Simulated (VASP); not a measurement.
The system is CaMg.

```xyz
6
Lattice="3.6874 0.0000 0.0000 -1.8437 3.1934 0.0000 0.0000 0.0000 16.7817" Properties=species:S:1:pos:R:3 pbc="T T T"
Ca    1.8437    1.0645    3.2594
Ca    1.8437    1.0645   13.5223
Ca    0.0000    0.0000    0.0000
Mg    0.0000    0.0000    6.0015
Mg    1.8437    1.0645    8.3909
Mg    0.0000    0.0000   10.7802
```

The cell comes from a database or a generator and needn't be the stable form of this composition.

| Item | Value |
| --- | --- |
| Program | VASP 6.6.1 |
| Task | single point |
| Functional | PBE |
| Potentials or basis | VASP PAW PBE potentials, release 64 (Ca_sv, Mg) |
| Cutoff | 520 eV |
| k mesh | 8 × 8 × 2 |
| Occupations | fermi-dirac, width 0.05 eV |
| Spin | no spin polarisation |

On this cell: pressure 0.0 GPa; largest force 0.022 eV/Å; band gap on the k mesh none (metal or under the smearing width).

The same run follows on a disturbed copy (atoms moved at random, drawn with an rms of 0.05 Å):

```xyz
6
Lattice="3.6874 0.0000 0.0000 -1.8437 3.1934 0.0000 0.0000 0.0000 16.7817" Properties=species:S:1:pos:R:3 pbc="T T T"
Ca    1.8307    1.0729    3.2338
Ca    1.8510    1.1131   13.4850
Ca    0.0138   -0.0168    0.0118
Mg    0.0482    0.0310    5.9930
Mg    1.8593    1.0800    8.4502
Mg    0.0558   -0.0236   10.7639
```

Question: What does the disturbed cell give?

Answer: The energy (extrapolated to zero smearing) moves by +2.2 meV/atom; pressure 0.0 GPa; largest force 0.199 eV/Å; band gap on the k mesh none (metal or under the smearing width).

Forces in eV/Å, atoms in the order of the input:
```
Ca   0.029  0.005  0.067
Ca   0.019 -0.041  0.073
Ca  -0.005  0.014 -0.078
Mg  -0.036 -0.017  0.037
Mg   0.030 -0.014 -0.196
Mg  -0.037  0.052  0.098
```

Stress tensor (GPa, compression positive):
```
-0.13  0.12 -0.02
 0.12  0.04 -0.02
-0.02 -0.02  0.13
```

Run times: of two timed runs behind this (PBE single point; inputs of 6 atoms), the shorter took 81 s of wall time and the longer 4.3 min, on one MPI rank of AMD EPYC 9R45 (Zen 5). Launch command: `mpirun -np 1 vasp_std > vasp.out`. The hosts were shared, so the times are rough.
